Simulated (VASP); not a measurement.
# Rb2CdSe2O6: structure and properties in VASP

Wanted: the relaxed cell of Rb2CdSe2O6 and its properties. The steps: relaxing cell and atoms (vdW-DF-cx), density, ELF and potential (vdW-DF-cx), bands along the symmetry lines (vdW-DF-cx), density of states (vdW-DF-cx), core levels (vdW-DF-cx), volume scan with vdW-DF-cx and fit for vdW-DF-cx. The start is a cell from a database of measured crystal structures.

Main program and level: VASP 6.6.1; vdW-DF-cx; plane waves and PAW (Cd, Rb_sv, Se, O).

Report form: the programs' logs are mostly left out.

### Step 1. The starting structure

Before any relaxation, the start is as follows. Symmetry: R-3m, No. 166, trigonal system. Conventional cell: a = 5.750 Å, b = 5.750 Å, c = 19.669 Å, α = 90.00°, β = 90.00°, γ = 120.00°. Nearest to Cd lie 6 O at 2.33 Å. Nearest to Rb lie 9 O at 2.97 to 3.12 Å. Se has 3 O at 1.69 Å nearest. Nearest to O lie 1 Se at 1.69 Å and 1 Cd at 2.33 Å and 3 Rb at 2.97 to 3.12 Å. Farther neighbours and most contacts between anions are not listed.

Structure file:

```xyz
11
Lattice="2.8752 1.6600 6.5562 -2.8752 1.6600 6.5562 0.0000 -3.3199 6.5562" Properties=species:S:1:pos:R:3 pbc="T T T"
Cd    0.0000    0.0000    0.0000
Rb    0.0000    0.0000    3.8596
Rb    0.0000    0.0000   15.8089
Se    0.0000    0.0000    7.3380
Se    0.0000    0.0000   12.3305
O     0.0000   -1.5312    8.0508
O     1.3260    0.7656    8.0508
O    -1.3260    0.7656    8.0508
O    -1.3260   -0.7656   11.6177
O     0.0000    1.5312   11.6177
O     1.3260   -0.7656   11.6177
```

### Step 2. Relaxing cell and atoms (vdW-DF-cx)

Properties are meant for the cell that this level of theory prefers, so cell and atoms are relaxed first (ISIF = 3) until forces and stress are small; EDIFFG sets the threshold. vdW-DF-cx takes its exchange from the same plasmon model as its correlation. LUSE_VDW switches on a nonlocal correlation term for dispersion.

File INCAR:

```
SYSTEM = Rb2CdSe2O6
PREC = Accurate
ENCUT = 520
EDIFF = 1E-06
NELM = 100
ISMEAR = 0
SIGMA = 0.05
LREAL = .FALSE.
ALGO = Normal
GGA = CX
AGGAC = 0
LUSE_VDW = .TRUE.
LASPH = .TRUE.
NBANDS = 50
LORBIT = 11
LWAVE = .FALSE.
LCHARG = .FALSE.
KPAR = 4
IBRION = 2
NSW = 60
ISIF = 3
EDIFFG = -0.01
```

File POSCAR:

```
Rb2CdSe2O6
1.0
    2.8751500000      1.6599686265      6.5561666667
   -2.8751500000      1.6599686265      6.5561666667
    0.0000000000     -3.3199372529      6.5561666667
Cd Rb Se O
1 2 2 6
Direct
    0.0000000000      0.0000000000      0.0000000000
    0.1962333333      0.1962333333      0.1962333333
    0.8037666667      0.8037666667      0.8037666667
    0.3730833333      0.3730833333      0.3730833333
    0.6269166667      0.6269166667      0.6269166667
    0.2555900000      0.2555900000      0.7167900000
    0.7167900000      0.2555900000      0.2555900000
    0.2555900000      0.7167900000      0.2555900000
    0.2832100000      0.7444100000      0.7444100000
    0.7444100000      0.7444100000      0.2832100000
    0.7444100000      0.2832100000      0.7444100000
```

File KPOINTS:

```
Automatic mesh
0
Gamma
6 6 6
0 0 0
```

PAW data sets: Cd, Rb_sv, Se and O (PBE family, release 64).

The run is started by

```
$ mpirun -np 4 vasp_std
```

Elapsed: 33 min, on 4 MPI ranks of AMD EPYC 9R45, shared host; peak memory 5.7 GiB.

The gap is read on the k-mesh alone, so it is an upper bound where the band edges lie off the mesh. The PAW data sets were made with PBE, which is usual practice but a small mismatch for other functionals. The run keeps the 12 symmetry operations of its start, so it cannot find a distortion of lower symmetry.

The steps of the relaxation:

| step | energy less that of the first step (eV) | largest force (eV/Å) | pressure (GPa) | volume (Å³) |
| --- | --- | --- | --- | --- |
| 1 | 0.0000 | 1.7785 | 3.41 | 187.74 |
| 2 | 0.6134 | 3.7469 | -7.13 | 197.77 |
| 3 | -0.1354 | 0.1347 | -0.30 | 190.50 |
| 4 | -0.1356 | 0.0888 | -0.22 | 190.42 |
| 5 | -0.1355 | 0.0834 | -0.15 | 190.37 |
| 6 | -0.1376 | 0.0630 | -0.05 | 189.89 |
| 7 | -0.1384 | 0.0788 | 0.07 | 189.31 |
| 8 | -0.1396 | 0.1130 | -0.13 | 189.16 |
| 9 | -0.1396 | 0.1316 | -0.16 | 189.14 |
| 10 | -0.1404 | 0.1189 | -0.11 | 188.99 |
| 11 | -0.1421 | 0.0793 | 0.05 | 188.54 |
| 12 | -0.1414 | 0.0857 | 0.37 | 187.64 |
| 13 | -0.1424 | 0.0493 | 0.16 | 188.20 |
| 14 | -0.1428 | 0.0441 | 0.12 | 188.30 |
| 15 | -0.1432 | 0.0283 | -0.04 | 188.58 |
| 16 | -0.1432 | 0.0191 | 0.04 | 188.53 |
| 17 | -0.1432 | 0.0075 | 0.01 | 188.55 |

| conventional cell, symmetrised | before | after | change |
| --- | --- | --- | --- |
| a (Å) | 5.750 | 5.772 | +0.4 % |
| b (Å) | 5.750 | 5.772 | +0.4 % |
| c (Å) | 19.669 | 19.602 | -0.3 % |
| volume (Å³/atom) | 17.07 | 17.14 | +0.4 % |

The atoms that moved most (Å, as changes of fractional coordinates times the final cell):

| atom | dx | dy | dz | length |
| --- | --- | --- | --- | --- |
| O10 | 0.000 | 0.022 | -0.032 | 0.039 |
| O6 | 0.000 | -0.022 | 0.032 | 0.039 |
| O9 | -0.019 | -0.011 | -0.032 | 0.039 |
| O11 | 0.019 | -0.011 | -0.032 | 0.039 |
| O8 | -0.019 | 0.011 | 0.032 | 0.039 |
| O7 | 0.019 | 0.011 | 0.032 | 0.039 |
| Rb2 | 0.000 | 0.000 | 0.025 | 0.025 |
| Rb3 | 0.000 | 0.000 | -0.025 | 0.025 |

Final coordinates:

```xyz
11
Lattice="2.8862 1.6664 6.5341 -2.8862 1.6664 6.5341 0.0000 -3.3327 6.5341" Properties=species:S:1:pos:R:3 pbc="T T T"
Cd    0.0000    0.0000    0.0000
Rb    0.0000    0.0000    3.8711
Rb    0.0000    0.0000   15.7312
Se    0.0000    0.0000    7.3158
Se    0.0000    0.0000   12.2866
O     0.0000   -1.5595    8.0553
O     1.3505    0.7797    8.0553
O    -1.3505    0.7797    8.0553
O    -1.3505   -0.7797   11.5471
O     0.0000    1.5595   11.5471
O     1.3505   -0.7797   11.5471
```

This step gave:

| Item | Value |
| --- | --- |
| electrons | 78 |
| bands | 50 |
| irreducible k-points | 32 |
| symmetry operations | 12 |
| free energy (TOTEN) | -33.62 eV |
| Fermi energy | 0.6622 eV |
| pressure | 0.01065 GPa |
| metallic | no |
| valence top at k | -0.3333, 0.3333, 0 |
| conduction bottom at k | 0, 0, 0 |
| least direct gap at k | 0, 0, 0 |
| SCF cycles over all ionic steps | 109 |
| gap on the k-mesh | 3.829 eV |
| least direct gap on the k-mesh | 3.962 eV |

It ends with a largest force of 0.007 eV/Å and a pressure of 0.01 GPa. The volume lies +0.4 % from that of the database's start.

### Step 3. Density, ELF and potential (vdW-DF-cx)

A single point on the relaxed cell gives a clean self-consistent state, with density, ELF and potential written out.

INCAR: that of step 2 with these lines changed.

```diff
@@ -16,7 +16,5 @@
 LWAVE = .FALSE.
-LCHARG = .FALSE.
-KPAR = 4
-IBRION = 2
-NSW = 60
-ISIF = 3
-EDIFFG = -0.01
+LCHARG = .TRUE.
+ISIF = 2
+LELF = .TRUE.
+LVHAR = .TRUE.
```

File POSCAR:

```
Rb2CdSe2O6
1.0
    2.8862060036      1.6663518132      6.5341279690
   -2.8862060036      1.6663518132      6.5341279690
    0.0000000000     -3.3327036263      6.5341279690
Cd Rb Se O
1 2 2 6
Direct
    0.0000000000      0.0000000000      0.0000000000
    0.1974833440      0.1974833440      0.1974833440
    0.8025166560      0.8025166560      0.8025166560
    0.3732106854      0.3732106854      0.3732106854
    0.6267893146      0.6267893146      0.6267893146
    0.2549577843      0.2549577843      0.7228824993
    0.7228824993      0.2549577843      0.2549577843
    0.2549577843      0.7228824993      0.2549577843
    0.2771175007      0.7450422157      0.7450422157
    0.7450422157      0.7450422157      0.2771175007
    0.7450422157      0.2771175007      0.7450422157
```

KPOINTS is that of step 2.

The run is started by

```
$ mpirun -np 4 vasp_std
```

Run time: 2.2 min. Hardware: 4 MPI ranks; peak memory 2.2 GiB.

Numbers from this step:

| Property | Result |
| --- | --- |
| SCF cycles | 16 |
| bands | 52 |
| Fermi energy | 0.6367 eV |
| pressure | 0.007954 GPa |

Valence electrons inside each PAW sphere by angular momentum. Sphere charges, by row:

| atom | s (e) | p (e) | d (e) | tot (e) |
| --- | --- | --- | --- | --- |
| Cd1 | 0.301 | 0.239 | 9.658 | 10.2 |
| Rb2 | 1.937 | 5.366 | 0.025 | 7.328 |
| Rb3 | 1.937 | 5.366 | 0.025 | 7.328 |
| Se4 | 1.468 | 2.056 | 0.379 | 3.903 |
| Se5 | 1.468 | 2.056 | 0.379 | 3.903 |
| O6 | 1.578 | 3.411 | 0 | 4.989 |
| O7 | 1.578 | 3.411 | 0 | 4.989 |
| O8 | 1.578 | 3.411 | 0 | 4.989 |
| O9 | 1.578 | 3.411 | 0 | 4.989 |
| O10 | 1.578 | 3.411 | 0 | 4.989 |
| O11 | 1.578 | 3.411 | 0 | 4.989 |

Electrostatic potential energy in the ac plane of the conventional cell at fractional y = 0.000, with atoms of Cd and Rb and Se and O within 0.2 Å of it. With pseudopotentials it is smooth inside the atoms' cores, unlike the true potential.

Ten even steps from '_' (-39 eV) to '@' (6 eV), each cell a mean:
```
****##%%@@@@@@@@@@@@@@@@@@%%****
%%%%@@@@@@@@@@@@@@@@@@@@@@@@@@%%
@@@@@@@@@@@@@@@@@@@@@@@@@@@@@@@@
####%%@@@@@@@@@@@@@@@@@@@@%%####
--==**%%@@@@@@@@@@@@@@@@%%##++==
++**##%%@@@@%%--::**@@@@@@%%##**
@@@@@@@@@@@@##::::++@@@@@@@@@@@@
##%%%%@@@@@@@@@@@@@@@@@@@@@@%%##
..__==%%@@@@@@@@@@@@@@@@@@##..__
__..++%%@@@@@@@@@@@@@@@@%%##--__
%%@@@@@@@@@@@@@@@@@@@@@@@@@@@@%%
@@@@@@@@@@@@@@@@@@@@@@@@@@@@@@@@
@@@@@@@@@@@@@@@@@@@@@@@@@@@@@@@@
##%%@@@@@@@@@@@@@@@@@@@@@@@@%%##
..__==%%@@@@@@@@@@@@@@@@%%##..__
....++%%@@@@@@@@@@@@@@@@@@##::__
%%%%@@@@@@@@@@@@@@@@@@@@@@@@@@%%
%%%%@@@@@@@@##..__--@@@@@@@@@@%%
++++##%%@@@@@@++++##@@@@@@%%**++
==++**%%@@@@@@@@@@@@@@@@%%##++==
##%%%%@@@@@@@@@@@@@@@@@@@@@@%%##
@@@@@@@@@@@@@@@@@@@@@@@@@@@@@@@@
%%%%@@@@@@@@@@@@@@@@@@@@@@@@%%%%
****##%%@@@@@@@@@@@@@@@@@@##****
```
Columns run along a (5.8 Å; values clipped at the 3rd and 97th percentile), rows up along c (19.6 Å), edges of the conventional cell, whose origin can differ from the input's. Atoms in or near the plane, at fractional coordinates: Cd at (0.00, 0.00), Rb at (0.00, 0.20), Rb at (0.00, 0.80), Se at (0.00, 0.37), Se at (0.00, 0.63), O at (0.51, 0.74), O at (0.49, 0.26).

Valence density in the ac plane of the conventional cell at fractional y = 0.000, with atoms of Cd and Rb and Se and O within 0.2 Å of it. It is the smooth field of the valence electrons, not physical close to the nuclei.

Ten steps, logarithmic in the rise over the least value, from '0' (0.01 × 1e0 e/Å³) to '9' (6.28 × 1e0 e/Å³), each cell a mean:
```
9853211101112468
2223432111343322
0112321101222211
5531000000001245
7763101221102577
6642135887421356
2110136897420012
4421012332111234
4543211001123455
4555532001245554
2233321001233322
0000000000000000
0000100000001000
3334431001234433
3555431001245554
5543211111112355
3321012443210123
3210136998520122
7652125776311467
7753100111002467
4421100000001234
0113332111233210
4333332111233334
9853111000112479
```
Columns run along a (5.8 Å), rows up along c (19.6 Å), edges of the conventional cell, whose origin can differ from the input's. Atoms in or near the plane, at fractional coordinates: Cd at (0.00, 0.00), Rb at (0.00, 0.20), Rb at (0.00, 0.80), Se at (0.00, 0.37), Se at (0.00, 0.63), O at (0.51, 0.74), O at (0.49, 0.26).

ELF in the ac plane of the conventional cell at fractional y = 0.000, with atoms of Cd and Rb and Se and O within 0.2 Å of it. It is the smooth field of the valence electrons, not physical close to the nuclei.

Values, 24 rows by 16 columns, each cell a mean:
```
0.09 0.15 0.19 0.15 0.19 0.18 0.10 0.05 0.05 0.07 0.14 0.20 0.16 0.16 0.18 0.11
0.10 0.09 0.20 0.50 0.68 0.64 0.38 0.10 0.06 0.22 0.54 0.69 0.61 0.33 0.11 0.10
0.07 0.06 0.13 0.35 0.51 0.43 0.18 0.04 0.02 0.09 0.32 0.50 0.45 0.22 0.07 0.06
0.72 0.65 0.44 0.18 0.05 0.03 0.02 0.02 0.02 0.02 0.02 0.04 0.09 0.31 0.57 0.70
0.57 0.79 0.85 0.57 0.09 0.07 0.23 0.33 0.35 0.29 0.14 0.04 0.31 0.78 0.85 0.66
0.79 0.80 0.66 0.25 0.10 0.48 0.80 0.81 0.77 0.83 0.68 0.23 0.10 0.48 0.76 0.80
0.27 0.21 0.09 0.03 0.15 0.53 0.77 0.75 0.70 0.79 0.67 0.33 0.05 0.05 0.16 0.25
0.89 0.83 0.59 0.18 0.05 0.10 0.21 0.29 0.30 0.25 0.16 0.06 0.08 0.39 0.76 0.87
0.80 0.82 0.68 0.37 0.24 0.19 0.09 0.04 0.04 0.06 0.14 0.22 0.28 0.53 0.79 0.81
0.56 0.61 0.59 0.62 0.69 0.64 0.34 0.06 0.03 0.17 0.53 0.69 0.66 0.59 0.61 0.59
0.19 0.20 0.32 0.54 0.60 0.44 0.15 0.03 0.02 0.07 0.30 0.55 0.59 0.43 0.24 0.19
0.01 0.02 0.05 0.09 0.08 0.04 0.01 0.01 0.02 0.01 0.02 0.06 0.10 0.07 0.03 0.01
0.02 0.03 0.09 0.17 0.16 0.07 0.02 0.02 0.02 0.02 0.04 0.12 0.18 0.13 0.05 0.02
0.29 0.29 0.39 0.60 0.68 0.54 0.22 0.03 0.02 0.10 0.40 0.65 0.66 0.49 0.32 0.28
0.57 0.65 0.61 0.58 0.62 0.57 0.30 0.06 0.03 0.16 0.47 0.62 0.60 0.58 0.65 0.61
0.88 0.88 0.71 0.34 0.16 0.11 0.06 0.05 0.05 0.05 0.09 0.14 0.22 0.54 0.83 0.89
0.76 0.69 0.46 0.13 0.05 0.17 0.33 0.42 0.44 0.38 0.25 0.09 0.06 0.28 0.61 0.74
0.35 0.29 0.14 0.04 0.17 0.59 0.81 0.75 0.67 0.82 0.73 0.36 0.05 0.07 0.23 0.34
0.75 0.82 0.75 0.34 0.08 0.38 0.73 0.80 0.79 0.79 0.59 0.17 0.15 0.60 0.82 0.78
0.62 0.80 0.83 0.54 0.09 0.03 0.12 0.19 0.20 0.16 0.07 0.03 0.29 0.75 0.84 0.70
0.60 0.50 0.30 0.12 0.09 0.07 0.03 0.02 0.02 0.02 0.04 0.09 0.09 0.19 0.41 0.57
0.03 0.04 0.17 0.45 0.61 0.54 0.25 0.05 0.03 0.13 0.42 0.61 0.55 0.30 0.08 0.03
0.14 0.12 0.17 0.42 0.61 0.58 0.34 0.10 0.06 0.20 0.48 0.62 0.53 0.27 0.12 0.13
0.05 0.12 0.21 0.13 0.12 0.11 0.06 0.04 0.04 0.05 0.09 0.12 0.12 0.18 0.18 0.06
```
Columns run along a (5.8 Å), rows up along c (19.6 Å), edges of the conventional cell, whose origin can differ from the input's. Atoms in or near the plane, at fractional coordinates: Cd at (0.00, 0.00), Rb at (0.00, 0.20), Rb at (0.00, 0.80), Se at (0.00, 0.37), Se at (0.00, 0.63), O at (0.51, 0.74), O at (0.49, 0.26).

In this run the pressure is 0.01 GPa, small enough to go on.

### Step 4. Bands along the symmetry lines (vdW-DF-cx)

Levels along the symmetry lines show where the bands peak and cross; KPOINTS_OPT computes them in the converged potential.

INCAR: that of step 3 with these lines changed.

```diff
@@ -13,8 +13,6 @@
 LASPH = .TRUE.
-NBANDS = 50
+NBANDS = 65
 LORBIT = 11
 LWAVE = .FALSE.
-LCHARG = .TRUE.
-ISIF = 2
-LELF = .TRUE.
-LVHAR = .TRUE.
+LCHARG = .FALSE.
+KPAR = 4
```

POSCAR is that of step 3.

KPOINTS is that of step 3.

File KPOINTS_OPT:

```
Line mode
12
Line-mode
Reciprocal
  0.00000000   0.00000000   0.00000000 GAMMA
  0.50000000   0.00000000   0.00000000 L

  0.50000000   0.00000000   0.00000000 L
  0.50000000   0.21002443  -0.21002443 B1

  0.78997557   0.50000000   0.21002443 B
  0.50000000   0.50000000   0.50000000 Z

  0.50000000   0.50000000   0.50000000 Z
  0.00000000   0.00000000   0.00000000 GAMMA

  0.00000000   0.00000000   0.00000000 GAMMA
  0.35501221   0.00000000  -0.35501221 X

  0.64498779   0.35501221   0.00000000 Q
  0.50000000   0.50000000   0.00000000 F

  0.50000000   0.50000000   0.00000000 F
  0.64498779   0.64498779   0.21002443 P1

  0.64498779   0.64498779   0.21002443 P1
  0.50000000   0.50000000   0.50000000 Z

  0.50000000   0.00000000   0.00000000 L
  0.78997557   0.35501221   0.35501221 P
```

The run is started by

```
$ mpirun -np 4 vasp_std
```

Wall time 7.5 min (4 MPI ranks); peak memory 5.6 GiB; 30 min of CPU time.

Spin-orbit coupling is off here; it would split degenerate levels, and it lifts a valence top of Se p states by about 0.1 eV.

Numbers from this step:

```
SCF cycles                        : 15
bands                             : 65
Fermi energy                      : 0.624 eV
pressure                          : 0.01156 GPa
least gap on mesh and path        : 3.829 eV
least direct gap on mesh and path : 3.962 eV
valence top at k                  : 0.3550, 0, -0.3550
```

The electronic bands at the labelled points (eV, zero at the valence-band top; v1 is the highest filled band, c1 the lowest empty one):

| point | v4 | v3 | v2 | v1 | c1 | c2 | c3 | c4 |
| --- | --- | --- | --- | --- | --- | --- | --- | --- |
| Γ | -0.29 | -0.17 | -0.17 | -0.13 | 3.83 | 4.59 | 4.59 | 5.25 |
| 0.45 of the way | -0.40 | -0.33 | -0.16 | -0.15 | 4.23 | 4.58 | 4.72 | 5.71 |
| L | -0.48 | -0.36 | -0.14 | -0.04 | 4.50 | 4.62 | 5.38 | 6.17 |
| 0.55 of the way | -0.54 | -0.48 | -0.25 | -0.01 | 4.27 | 5.16 | 5.43 | 6.28 |
| B1 | -0.52 | -0.52 | -0.22 | 0.00 | 4.30 | 5.23 | 5.54 | 6.26 |
| jump to B | -0.52 | -0.52 | -0.22 | 0.00 | 4.30 | 5.23 | 5.54 | 6.26 |
| 0.55 of the way | -0.33 | -0.29 | -0.28 | -0.11 | 4.43 | 4.73 | 4.89 | 5.34 |
| Z | -0.26 | -0.26 | -0.18 | -0.17 | 4.08 | 4.63 | 4.67 | 4.67 |
| 0.45 of the way | -0.27 | -0.22 | -0.22 | -0.15 | 3.95 | 4.64 | 4.64 | 4.91 |
| Γ | -0.29 | -0.17 | -0.17 | -0.13 | 3.83 | 4.59 | 4.59 | 5.25 |
| 0.45 of the way | -0.44 | -0.37 | -0.23 | -0.13 | 4.25 | 4.63 | 4.89 | 5.92 |
| X | -0.53 | -0.53 | -0.23 | 0.00 | 4.27 | 5.29 | 5.49 | 6.33 |
| jump to Q | -0.53 | -0.53 | -0.23 | 0.00 | 4.27 | 5.29 | 5.49 | 6.33 |
| 0.45 of the way | -0.51 | -0.32 | -0.22 | -0.02 | 4.34 | 5.02 | 5.48 | 6.20 |
| F | -0.48 | -0.22 | -0.09 | -0.08 | 4.44 | 4.77 | 5.37 | 6.12 |
| 0.45 of the way | -0.48 | -0.23 | -0.10 | -0.08 | 4.45 | 4.77 | 5.37 | 6.11 |
| P1 | -0.47 | -0.26 | -0.12 | -0.07 | 4.49 | 4.75 | 5.36 | 6.08 |
| 0.55 of the way | -0.33 | -0.30 | -0.20 | -0.14 | 4.40 | 4.72 | 4.76 | 5.23 |
| Z | -0.26 | -0.26 | -0.18 | -0.17 | 4.08 | 4.63 | 4.67 | 4.67 |
| jump to L | -0.48 | -0.36 | -0.14 | -0.04 | 4.50 | 4.62 | 5.38 | 6.17 |
| 0.45 of the way | -0.48 | -0.33 | -0.14 | -0.05 | 4.50 | 4.66 | 5.38 | 6.16 |
| P | -0.47 | -0.26 | -0.12 | -0.07 | 4.49 | 4.75 | 5.36 | 6.08 |

Of the projections kept (Cd, Rb, Se, O), the largest for each band there; the rest of the weight can lie on other orbitals:

| point | v4 | v3 | v2 | v1 | c1 | c2 | c3 | c4 |
| --- | --- | --- | --- | --- | --- | --- | --- | --- |
| Γ | O 1.00 | O 0.82 | O 0.82 | O 1.00 | Cd 0.53 | O 0.54 | O 0.54 | O 0.44 |
| L | O 0.99 | O 0.73 | O 0.85 | O 0.79 | O 0.55 | O 0.60 | Se 0.55 | O 0.44 |
| B1 | O 0.94 | O 0.89 | O 0.75 | O 0.79 | O 0.61 | O 0.52 | O 0.49 | Se 0.52 |
| B | O 0.94 | O 0.89 | O 0.75 | O 0.79 | O 0.61 | O 0.52 | O 0.49 | Se 0.52 |
| Z | O 0.82 | O 0.82 | O 0.69 | O 1.00 | Cd 0.47 | O 0.45 | O 0.53 | O 0.53 |
| Γ | O 1.00 | O 0.82 | O 0.82 | O 1.00 | Cd 0.53 | O 0.54 | O 0.54 | O 0.44 |

The path finds the gap of the mesh within 0.02 eV, so the mesh comes close to both band edges.

### Step 5. Density of states (vdW-DF-cx)

A density of states needs more k-points than a total energy; ISMEAR = -5 takes tetrahedra, and LORBIT projects the states on the PAW spheres. The mesh is finer than in the run before.

INCAR: that of step 4 with these lines changed.

```diff
@@ -5,3 +5,3 @@
 NELM = 100
-ISMEAR = 0
+ISMEAR = -5
 SIGMA = 0.05
@@ -18 +18,2 @@
 KPAR = 4
+NEDOS = 2001
```

POSCAR is that of step 4.

File KPOINTS:

```
Automatic mesh
0
Gamma
8 8 8
0 0 0
```

The run is started by

```
$ mpirun -np 4 vasp_std
```

The job ended after 6.1 min (4 MPI ranks; peak memory 6.6 GiB; 24 min of CPU time).

This step gave:

| Property | Result |
| --- | --- |
| irreducible k-points | 65 |
| Fermi energy | 0.4052 eV |
| pressure | 0.01170 GPa |
| valence top at k | -0.375, 0.375, 0 |
| gap on the k-mesh | 3.832 eV |

The density of states has structure finer than the step of the table below, so its rows give means over 1 eV, whole bins alone (the curve runs from -12.0 to 7.56 eV). Peaks (eV: height): total -8.8: 27.1, -8.2: 32.0, -6.1: 34.9, -5.8: 30.3; O p -4.4: 6.19, -1.5: 14.5, -0.5: 16.1, -0.2: 13.6; Se p -6.1: 1.51, -4.6: 1.86, -4.4: 3.45, -4.1: 2.16; Cd d -6.1: 25.5, -5.8: 26.6; O s -10.0: 3.72, -4.4: 0.705, 4.3: 0.466.

States under -12.0 eV and over 7.6 eV are left out. Table of density of states by energy, zero at the valence-band top; means over each step; 7 of 11 lines; values in states/eV/cell:

| energy (eV) | total | O p | Se p | Cd d | O s | Cd s | Se s |
| --- | --- | --- | --- | --- | --- | --- | --- |
| -11 | 0 | 0 | 0 | 0 | 0 | 0 | 0 |
| -10 | 3.99 | 0.395 | 0.0280 | 0.0530 | 0.982 | 0.00686 | 1.45 |
| -9 | 5.19 | 0.0676 | 0.0225 | 0.0116 | 0.0660 | 2.3e-4 | 0.0580 |
| -8 | 6.79 | 0.0514 | 0.0112 | 0.0150 | 0.0777 | 8.0e-4 | 0.0753 |
| -7 | 0 | 0 | 0 | 0 | 0 | 0 | 0 |
| -6 | 10.0 | 0.686 | 0.289 | 7.89 | 0.0510 | 0.00782 | 0.0435 |
| -5 | 4.14 | 1.43 | 0.835 | 0.376 | 0.106 | 0.0955 | 0.0109 |
| -4 | 7.24 | 2.74 | 1.58 | 0.652 | 0.329 | 0.0254 | 0.0166 |
| -3 | 1.27 | 0.501 | 0.158 | 0.0869 | 0.0334 | 0.0602 | 0.00400 |
| -2 | 7.06 | 4.09 | 0.0688 | 0.101 | 0.0329 | 0.0609 | 0.00518 |
| -1 | 7.78 | 4.95 | 0.110 | 0.138 | 0.0173 | 0.0145 | 0.0135 |
| 0 | 8.37 | 5.18 | 0.327 | 0.305 | 0.00717 | 0.00935 | 0.116 |
| 1 | 0 | 0 | 0 | 0 | 0 | 0 | 0 |
| 2 | 0 | 0 | 0 | 0 | 0 | 0 | 0 |
| 3 | 0 | 0 | 0 | 0 | 0 | 0 | 0 |
| 4 | 1.92 | 0.468 | 0.247 | 0.00162 | 0.115 | 0.194 | 0.00662 |
| 5 | 4.26 | 1.06 | 0.640 | 0.00337 | 0.142 | 0.131 | 0.0706 |
| 6 | 4.46 | 1.05 | 0.771 | 0.0159 | 0.180 | 0.208 | 0.218 |
| 7 | 3.32 | 0.880 | 0.580 | 0.0213 | 0.0693 | 0.163 | 0.192 |

The gap on this mesh is 3.83 eV. In the top eV of the valence band the largest shares in the PAW spheres are O p 63 %; in the lowest eV of the conduction band, O p 26 %, Se p 14 % and Cd s 6 %. The rest lies in smaller channels or between the spheres.

[end of part 1 of 2]

[Lines on the potential files, build, host, timing and source positions are cut from VASP's logs without a mark.]

[Logs are printed without paths, hosts, clocks, repeated set-up lines and the standing remarks that a program may print on its own settings, such as how far it seeks lower states.]

[Hosts, paths, dates, database ids (printed as entryN), source tags and the programs' standing remarks are cut or masked in the printed files.]

[A measured line is paired with the nearest computed mode of its activity, which favours agreement.]

[In band tables of VASP the shares of atoms and orbitals are scaled to a sum of 1 inside the atoms' spheres.]
